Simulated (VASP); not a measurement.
Here is a VASP 6.6.1 calculation.

Contents of INCAR:

```
PREC = Accurate ; ENCUT = 520
EDIFF = 1E-6 ; ISMEAR = 0
SIGMA = 0.1 ; LREAL = F
LASPH = T ; NELM = 60
ALGO = Normal ; ISIF = 2
LWAVE = F ; LCHARG = F
GGA = PS ; NBANDS = 13
```

KPOINTS

```
regular mesh
0
Gamma
  10 10 10
```

POSCAR

```
CaMg
1.0
    3.9237699168      0.0000000000      0.0000000000
    0.0000000000      3.9237699168      0.0000000000
    0.0000000000      0.0000000000      3.9237699168
Ca Mg
1 1
Direct
    0.0000000000      0.0000000000      0.0000000000
    0.5000000000      0.5000000000      0.5000000000
```

Potentials or basis: VASP PAW PBE potentials, release 64 (Ca_sv, Mg).

The run is started by

```console
$ cat potpaw_PBE.64/Ca_sv/POTCAR potpaw_PBE.64/Mg/POTCAR > POTCAR
$ mpirun -np 1 vasp_std > vasp.out
```

Question: Estimate the pressure.

Answer: 0.0 GPa.

Question: What does it give for the band gap on the k mesh?

Answer: None (metal or under the smearing width).

Caveat: the PAW data sets were made with another functional, which shifts forces and pressure a little.

Run time: the PBEsol single point behind this (2 atoms in its input) took 18 s of wall time on one MPI rank of Intel Xeon Platinum 8488C (Sapphire Rapids). The host was shared with other jobs.
